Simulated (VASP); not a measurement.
# TaTlO3 (Cmmm) in VASP: a series of runs

The runs below take TaTlO3 through single point, with PBEsol.

Program: VASP 6.6.1. These are calculated values, not measurements. Logs are shortened: lines on timing, memory, paths and dates and some standing lists are left out, and cuts for length are marked.

**1. The cell of the first run**

Symmetry: Cmmm, No. 65, orthorhombic system. Conventional cell: a = 5.738 Å, b = 5.810 Å, c = 4.083 Å, α = 90.00°, β = 90.00°, γ = 90.00°. Ta (site symmetry mmm) has 6 O at 2.04 Å within 2.7 Å. Within 3.8 Å of Tl (site symmetry mmm) lie 12 O at 2.87 to 2.91 Å and 8 Ta at 3.52 to 3.55 Å. Within 2.7 Å of O (site symmetry 2/m) lie 2 Ta at 2.04 Å. O (site symmetry mmm) has 2 Ta at 2.04 Å within 2.7 Å.

**2. Single point, PBEsol (strain +0.0125 x Voigt [0, 0, 0, 0, 1, 0])**

Contents of INCAR:

```
PREC     = Accurate       # precision mode
ENCUT    = 520            # plane-wave cutoff, eV
EDIFF    = 1E-7           # SCF threshold, eV
ISMEAR   = 0              # smearing method
SIGMA    = 0.05           # smearing width, eV
LREAL    = F              # projectors in reciprocal space
LASPH    = T              # aspherical terms in the spheres
NELM     = 100            # most SCF steps
ALGO     = Normal         # electronic algorithm
ISIF     = 2              # what is computed and relaxed
LWAVE    = F              # write WAVECAR
LCHARG   = F              # write CHGCAR
GGA      = PS             # functional
NBANDS   = 29             # bands
```

Contents of KPOINTS:

```
Automatic mesh
0
Gamma
  8 8 8
```

Contents of POSCAR:

```
TaTlO3
1.0
    4.0828480000      0.0000000000      0.0255178000
    0.0000000000      4.0828480000      0.0000000000
    0.0255178000      0.0000000000      4.0828480000
Ta Tl O
1 1 3
Direct
    0.5000000000      0.5000000000      0.5000000000
    0.0000000000      0.0000000000      0.0000000000
    0.5000000000      0.5000000000      0.0000000000
    0.5000000000      0.0000000000      0.5000000000
    0.0000000000      0.5000000000      0.5000000000
```

Potentials or basis: VASP PAW PBE potentials, release 64 (Ta_pv, Tl_d, O).

Launch:

```console
$ cat potpaw_PBE.64/Ta_pv/POTCAR potpaw_PBE.64/Tl_d/POTCAR potpaw_PBE.64/O/POTCAR > POTCAR
$ mpirun -np 1 vasp_std > vasp.out
```

OUTCAR:

```text
PREC = Accurate
   ENCUT = 520
   EDIFF = 1E-7
   ISMEAR = 0
   LREAL = F
   LASPH = T
   NELM = 100
   ISIF = 2
   GGA = PS

 ion  position               nearest neighbor table
   1  0.500  0.500  0.500-   4 2.04   4 2.04   5 2.04   3 2.04   3 2.04   5 2.04   2 3.52   2 3.52
                             2 3.52   2 3.52   2 3.55   2 3.55   2 3.55   2 3.55
   2  0.000  0.000  0.000-   4 2.87   4 2.87   3 2.89   5 2.89   3 2.89   5 2.89   5 2.89   3 2.89
                             5 2.89   3 2.89   4 2.91   4 2.91   1 3.52   1 3.52   1 3.52   1 3.52
   3  0.500  0.500  0.000-   1 2.04   1 2.04   2 2.89   2 2.89   2 2.89   2 2.89
   4  0.500  0.000  0.500-   1 2.04   1 2.04   2 2.87   2 2.87   2 2.91   2 2.91
   5  0.000  0.500  0.500-   1 2.04   1 2.04   2 2.89   2 2.89   2 2.89   2 2.89

  LATTYP: Found a base centered orthorhombic cell.
 ALAT       =     5.7379313959
 B/A-ratio  =     1.0125786164
 C/A-ratio  =     0.7115539936

  Lattice vectors:

 A1 = (  -4.0828480000,   0.0000000000,  -0.0255178000)
 A2 = (   0.0255178000,   0.0000000000,   4.0828480000)
 A3 = (   0.0000000000,   4.0828480000,   0.0000000000)

Analysis of symmetry for initial positions (statically):
=====================================================================
 Subroutine PRICEL returns:
 Original cell was already a primitive cell.

 Routine SETGRP: Setting up the symmetry group for a
 base centered orthorhombic supercell.

 Subroutine GETGRP returns: Found  8 space group operations
 (whereof  8 operations were pure point group operations)
 out of a pool of  8 trial point group operations.

The static configuration has the point symmetry D_2h.

Analysis of symmetry for dynamics (positions and initial velocities):
=====================================================================
 Subroutine PRICEL returns:
 Original cell was already a primitive cell.

 Routine SETGRP: Setting up the symmetry group for a
 base centered orthorhombic supercell.

 Subroutine GETGRP returns: Found  8 space group operations
 (whereof  8 operations were pure point group operations)
 out of a pool of  8 trial point group operations.

The dynamic configuration has the point symmetry D_2h.

 Subroutine INISYM returns: Found  8 space group operations
 (whereof  8 operations are pure point group operations),
 and found     1 'primitive' translations

----------------------------------------------------------------------------------------
[... 94 lines left out ...]
   LNONCOLLINEAR =      F non collinear calculations
   LSORBIT =      F    spin-orbit coupling
   LASPH  =      T    aspherical Exc in radial PAW
   ENCUT  =  520.0 eV  38.22 Ry    6.18 a.u.   7.59  7.59  7.59*2*pi/ulx,y,z
   NELM   =    100;   NELMIN=  2; NELMDL= -5     # of ELM steps
   EDIFF  = 0.1E-06   stopping-criterion for ELM
   LREAL  =      F    real-space projection
   EDIFFG = 0.1E-05   stopping-criterion for IOM
   NSW    =      0    number of steps for IOM
   IBRION =     -1    ionic relax: 0-MD 1-quasi-New 2-CG
   NFREE  =      0    steps in history (QN), initial steepest desc. (CG)
   ISIF   =      2    stress and relaxation
   ISYM   =      2    0-nonsym 1-usesym 2-fastsym
   POTIM  = 0.5000    time-step for ionic-motion
   TEBEG  =    0.0;   TEEND  =   0.0 temperature during run
   PSTRESS=    0.0 pullay stress
   NELECT =      42.0000    total number of electrons
   NUPDOWN=      -1.0000    fix difference up-down
   EMIN   =  10.00;   EMAX   =-10.00  energy-range for DOS
   EFERMI =   0.00;   METHOD = LEGACY
   ISMEAR =     0;   SIGMA  =   0.05  broadening in eV -4-tet -1-fermi 0-gaus
   EFERMI_NEDOS =   21; number of points for ismear=-14 and -15
   IALGO  =     38    algorithm
   IMIX   =      4    mixing-type and parameters
     AMIX     =   0.40;   BMIX     =  1.00
     AMIX_MAG =   1.60;   BMIX_MAG =  1.00
  volume/ion in A,a.u.               =      13.61        91.85
  Fermi-wavevector in a.u.,A,eV,Ry     =   1.393800  2.633900 26.431734  1.942678
  Thomas-Fermi vector in A             =   2.517411
   LORBIT       =      0    0 simple, 1 ext, 2 COOP (PROOUT), +10 PAW based schemes
   GGA     = PS    functional components
   LHFCALC =     F    Hartree Fock is set to
   AEXX    =    0.0000 exact exchange contribution
   IVDW    =     0    specifies the selected vdW correction
   LEPSILON=     F    determine dielectric tensor
   LRPA    =     F    only Hartree local field effects (RPA)
 non-spin polarized calculation
 Gauss-broadening in eV      SIGMA  =   0.05
  energy-cutoff  :      520.00
  volume of cell :       68.06
 maximum number of plane-waves:      1856
   NGX = 15   NGY = 15   NGZ = 15

 number of electron      41.9999977 magnetization

 Free energy of the ion-electron system (eV)
  ---------------------------------------------------
  ext. energy  EPLUGINS =         0.00000000
  ---------------------------------------------------
  free energy    TOTEN  =       -41.82284793 eV

  energy without entropy =      -41.82284793  energy(sigma->0) =      -41.82284793

 E-fermi :   5.0872     XC(G=0): -11.5155

 val. band max:        4.7677439999   @ k =   0.5000   0.0000   0.0000
 cond. band min:       5.4225876245   @ k =   0.0000   0.5000   0.0000
 fundamental gap:      0.6548436246
 Fermi energy:         5.0871652831

 k-point     1 :       0.0000    0.0000    0.0000
  band No.  band energies     occupation
      1     -30.9765      2.00000
      2     -30.9716      2.00000
      3     -30.9662      2.00000
      4     -14.0483      2.00000
      5     -13.1972      2.00000
      6     -13.1956      2.00000
[... 757 lines left out ...]
     28      10.8373      0.00000
     29      14.4509      0.00000

 [... further k-points ...]
[... 5 lines left out ...]
  --------------------------------------------------------------------------------------
  -------------------------------------------------------------------------------------
  Total       -2.7827907     -2.7860829     -2.7827907      0.0000000      0.0000000     -0.4645459
  in kB      -65.5116367    -65.5891409    -65.5116367      0.0000000      0.0000000    -10.9362021
  external PRESSURE =     -65.5374714 kB  Pullay stress =       0.0000000 kB

 VOLUME and BASIS-vectors are now :
 -----------------------------------------------------------------------------
  energy-cutoff  :      520.00
  volume of cell :       68.06
      direct lattice vectors                 reciprocal lattice vectors
     4.082848000  0.000000000  0.025517800     0.244936638  0.000000000 -0.001530854
     0.000000000  4.082848000  0.000000000     0.000000000  0.244927071  0.000000000
     0.025517800  0.000000000  4.082848000    -0.001530854  0.000000000  0.244936638

 POSITION                                       TOTAL-FORCE (eV/Angst)
 -----------------------------------------------------------------------------------
      2.05418      2.04142      2.05418         0.000000      0.000000      0.000000
      0.00000      0.00000      0.00000         0.000000      0.000000      0.000000
      2.04142      2.04142      0.01276         0.000000      0.000000      0.000000
      2.05418      0.00000      2.05418        -0.000000      0.000000     -0.000000
      0.01276      2.04142      2.04142        -0.000000      0.000000      0.000000
 -----------------------------------------------------------------------------------
    total drift:                                0.000000      0.000000     -0.000000

  FREE ENERGIE OF THE ION-ELECTRON SYSTEM (eV)
  ---------------------------------------------------
  free  energy   TOTEN  =       -41.8228479346 eV

  energy  without entropy=      -41.8228479346  energy(sigma->0) =      -41.82284793
```

OSZICAR:

```text
N       E                     dE             d eps       ncg     rms          rms(c)
DAV:   1     0.315537025355E+03    0.31554E+03   -0.23529E+04  6146   0.144E+03
DAV:   2    -0.311988705605E+02   -0.34674E+03   -0.33578E+03  7163   0.384E+02
DAV:   3    -0.494983595766E+02   -0.18299E+02   -0.18168E+02  7071   0.849E+01
DAV:   4    -0.496740451704E+02   -0.17569E+00   -0.17561E+00  6850   0.909E+00
DAV:   5    -0.496758227281E+02   -0.17776E-02   -0.17775E-02  7272   0.884E-01    0.294E+01
DAV:   6    -0.422729478502E+02    0.74029E+01   -0.35504E+01  6670   0.390E+01    0.112E+01
DAV:   7    -0.419276966565E+02    0.34525E+00   -0.27152E+00  6670   0.983E+00    0.844E+00
DAV:   8    -0.418716707355E+02    0.56026E-01   -0.71536E-01  6780   0.606E+00    0.356E+00
DAV:   9    -0.418266217650E+02    0.45049E-01   -0.89201E-02  6525   0.207E+00    0.548E-01
DAV:  10    -0.418231391581E+02    0.34826E-02   -0.19293E-02  6876   0.905E-01    0.172E-01
DAV:  11    -0.418228454533E+02    0.29370E-03   -0.26696E-03  6635   0.299E-01    0.312E-02
DAV:  12    -0.418228477110E+02   -0.22577E-05   -0.11081E-04  6933   0.767E-02    0.226E-02
DAV:  13    -0.418228495886E+02   -0.18776E-05   -0.61824E-05  6440   0.490E-02    0.101E-02
DAV:  14    -0.418228481435E+02    0.14451E-05   -0.74643E-06  6745   0.166E-02    0.382E-03
DAV:  15    -0.418228479817E+02    0.16181E-06   -0.67026E-07  7016   0.516E-03    0.674E-04
DAV:  16    -0.418228479346E+02    0.47094E-07   -0.40051E-08  3465   0.125E-03
   1 F= -.41822848E+02 E0= -.41822848E+02  d E =-.285327E-21
```

It took 4.2 min on 1 thread of Oxide Virtual Turin-like, shared host; peak memory 0.28 GiB.

What came out:

| Property | Result |
| --- | --- |
| Free energy | -41.8228 eV |
| Pressure | -6.6 GPa |
| Band gap on the k mesh | 0.65 eV, indirect (the least direct gap lies 1.4 meV higher) |

Caveat: the cell differs from its parent crystal (strain +0.0125 x Voigt [0, 0, 0, 0, 1, 0]); the PAW data sets were made with another functional, which shifts forces and pressure a little; spin-orbit coupling is left out, which moves the levels of the heavy elements. A k mesh can miss the band edges.

**3. Single point, PBEsol (strain +0.0075 x Voigt [0, 0, 0, 0, 1, 0])**

Contents of INCAR:

```
SYSTEM = TaTlO3
  PREC = Accurate
  ENCUT = 520
  EDIFF = 1E-6
  ISMEAR = 0
  SIGMA = 0.05
  LREAL = .FALSE.
  LASPH = .TRUE.
  NELM = 80
  ALGO = Normal
  ISIF = 2
  LWAVE = .FALSE.
  LCHARG = .TRUE.
  GGA = PS
  LELF = .TRUE.
  LVHAR = .TRUE.
  NBANDS = 29
```

Contents of KPOINTS:

```
regular mesh
0
G
  8 8 8
  0 0 0
```

POSCAR: that of step 2 with these lines changed.

```diff
@@ -2,5 +2,5 @@
 1.0
-    4.0828480000      0.0000000000      0.0255178000
+    4.0828480000      0.0000000000      0.0153106800
     0.0000000000      4.0828480000      0.0000000000
-    0.0255178000      0.0000000000      4.0828480000
+    0.0153106800      0.0000000000      4.0828480000
 Ta Tl O
```

Potentials or basis: VASP PAW PBE potentials, release 64 (Ta_pv, Tl_d, O).

Launch:

```console
$ cat potpaw_PBE.64/Ta_pv/POTCAR potpaw_PBE.64/Tl_d/POTCAR potpaw_PBE.64/O/POTCAR > POTCAR
$ mpirun -np 1 vasp_std > vasp.out
```

Run time: 4 min. Hardware: 1 thread of Oxide Virtual Turin-like, shared host; peak memory 0.28 GiB.

Results (log left out):

```yaml
Free_energy: -41.8246 eV
Pressure: -6.6 GPa
Band_gap_on_the_k_mesh: 0.66 eV, indirect (the least direct gap lies 0.5 meV higher)
```

Stress tensor (GPa, compression positive):
```
-6.56  0.00 -0.66
 0.00 -6.56  0.00
-0.66  0.00 -6.56
```

Levels at points of the mesh, in eV from the valence-band top:
```csv
k point,band 18,band 19,band 20,band 21,band 22,band 23,band 24,band 25
"(0.00, 0.00, 0.00)",-2.43,-2.27,-2.26,-2.24,0.68,0.68,0.68,4.60
"(0.50, 0.00, 0.00)",-2.49,-2.14,-2.14,0.00,0.66,3.05,3.11,3.12
"(0.00, 0.50, 0.00)",-2.49,-2.16,-2.11,0.00,0.66,3.07,3.10,3.11
"(0.50, 0.50, 0.00)",-3.53,-3.20,-1.40,-0.90,3.17,3.18,4.43,5.08
"(0.50, 0.00, 0.50)",-3.52,-3.20,-1.40,-0.90,3.16,3.19,4.43,5.06
"(0.50, 0.50, 0.50)",-3.23,-1.46,-1.45,-1.45,4.33,4.34,4.34,6.69
```

Caveat: the cell differs from its parent crystal (strain +0.0075 x Voigt [0, 0, 0, 0, 1, 0]); the PAW data sets were made with another functional, which shifts forces and pressure a little; spin-orbit coupling is left out, which moves the levels of the heavy elements. A k mesh can miss the band edges.

**4. Single point, PBEsol (strain +0.0025 x Voigt [0, 0, 0, 0, 1, 0])**

Contents of INCAR:

```
SYSTEM = TaTlO3
ALGO = Normal ; EDIFF = 1E-7
ENCUT = 520 ; GGA = PS
ISIF = 2 ; ISMEAR = 0
LASPH = .True. ; LCHARG = .True.
LELF = .True. ; LREAL = .False.
LVHAR = .True. ; LWAVE = .False.
NBANDS = 29 ; NELM = 60
PREC = Accurate ; SIGMA = 0.05
```

Contents of KPOINTS:

```
k-points
0
Gamma
  8 8 8
  0 0 0
```

POSCAR: that of step 3 with these lines changed.

```diff
@@ -2,5 +2,5 @@
 1.0
-    4.0828480000      0.0000000000      0.0153106800
+    4.0828480000      0.0000000000      0.0051035600
     0.0000000000      4.0828480000      0.0000000000
-    0.0153106800      0.0000000000      4.0828480000
+    0.0051035600      0.0000000000      4.0828480000
 Ta Tl O
```

Launch:

```console
$ cat potpaw_PBE.64/Ta_pv/POTCAR potpaw_PBE.64/Tl_d/POTCAR potpaw_PBE.64/O/POTCAR > POTCAR
$ mpirun -np 1 vasp_std > vasp.out
```

Wall time 4.2 min (1 thread of Oxide Virtual Turin-like, shared host); peak memory 0.28 GiB.

The run converged. Its results:

| Item | Value |
| --- | --- |
| Free energy | -41.8255 eV |
| Pressure | -6.6 GPa |
| Band gap on the k mesh | 0.66 eV, direct |

Stress tensor (GPa, compression positive):
```
-6.56  0.00 -0.22
 0.00 -6.56  0.00
-0.22  0.00 -6.56
```

Levels at points of the mesh, in eV from the valence-band top:
```csv
k point,band 17,band 18,band 19,band 20,band 21,band 22,band 23,band 24,band 25,band 26
"(0.00, 0.00, 0.00)",-2.44,-2.44,-2.26,-2.26,-2.25,0.68,0.68,0.68,4.60,4.60
"(0.50, 0.00, 0.00)",-3.53,-2.49,-2.14,-2.14,0.00,0.66,3.07,3.11,3.11,4.63
"(0.00, 0.50, 0.00)",-3.53,-2.49,-2.15,-2.13,0.00,0.66,3.07,3.11,3.11,4.63
"(0.50, 0.50, 0.00)",-3.53,-3.53,-3.20,-1.40,-0.90,3.18,3.18,4.43,5.08,5.08
"(0.50, 0.00, 0.50)",-3.53,-3.52,-3.20,-1.40,-0.90,3.17,3.18,4.43,5.08,5.09
"(0.50, 0.50, 0.50)",-6.08,-3.23,-1.45,-1.45,-1.45,4.33,4.34,4.34,6.71,6.72
```

Caveat: the cell differs from its parent crystal (strain +0.0025 x Voigt [0, 0, 0, 0, 1, 0]); the PAW data sets were made with another functional, which shifts forces and pressure a little; spin-orbit coupling is left out, which moves the levels of the heavy elements.

**5. Overview**

```csv
cell,gap on the mesh (eV),pressure (GPa)
"a = 4.083 Å, angles 90.0, 89.3, 90.0°, 5 atoms",0.65,-6.6
"a = 4.083 Å, angles 90.0, 89.6, 90.0°, 5 atoms",0.66,-6.6
"a = 4.083 Å, angles 90.0, 89.9, 90.0°, 5 atoms",0.66,-6.6
```

Alike in all rows: task single point; level PBEsol; potentials or basis VASP PAW PBE potentials, release 64 (Ta_pv, Tl_d, O); no spin polarisation; k mesh 8 × 8 × 8; cutoff (eV) 520; smearing gaussian 0.05 eV.

Caveats: the PAW data sets were made with another functional, which shifts forces and pressure a little; spin-orbit coupling is left out, which moves the levels of the heavy elements.

Total energies depend on the potentials used, so only differences within one code and one set of settings carry meaning.
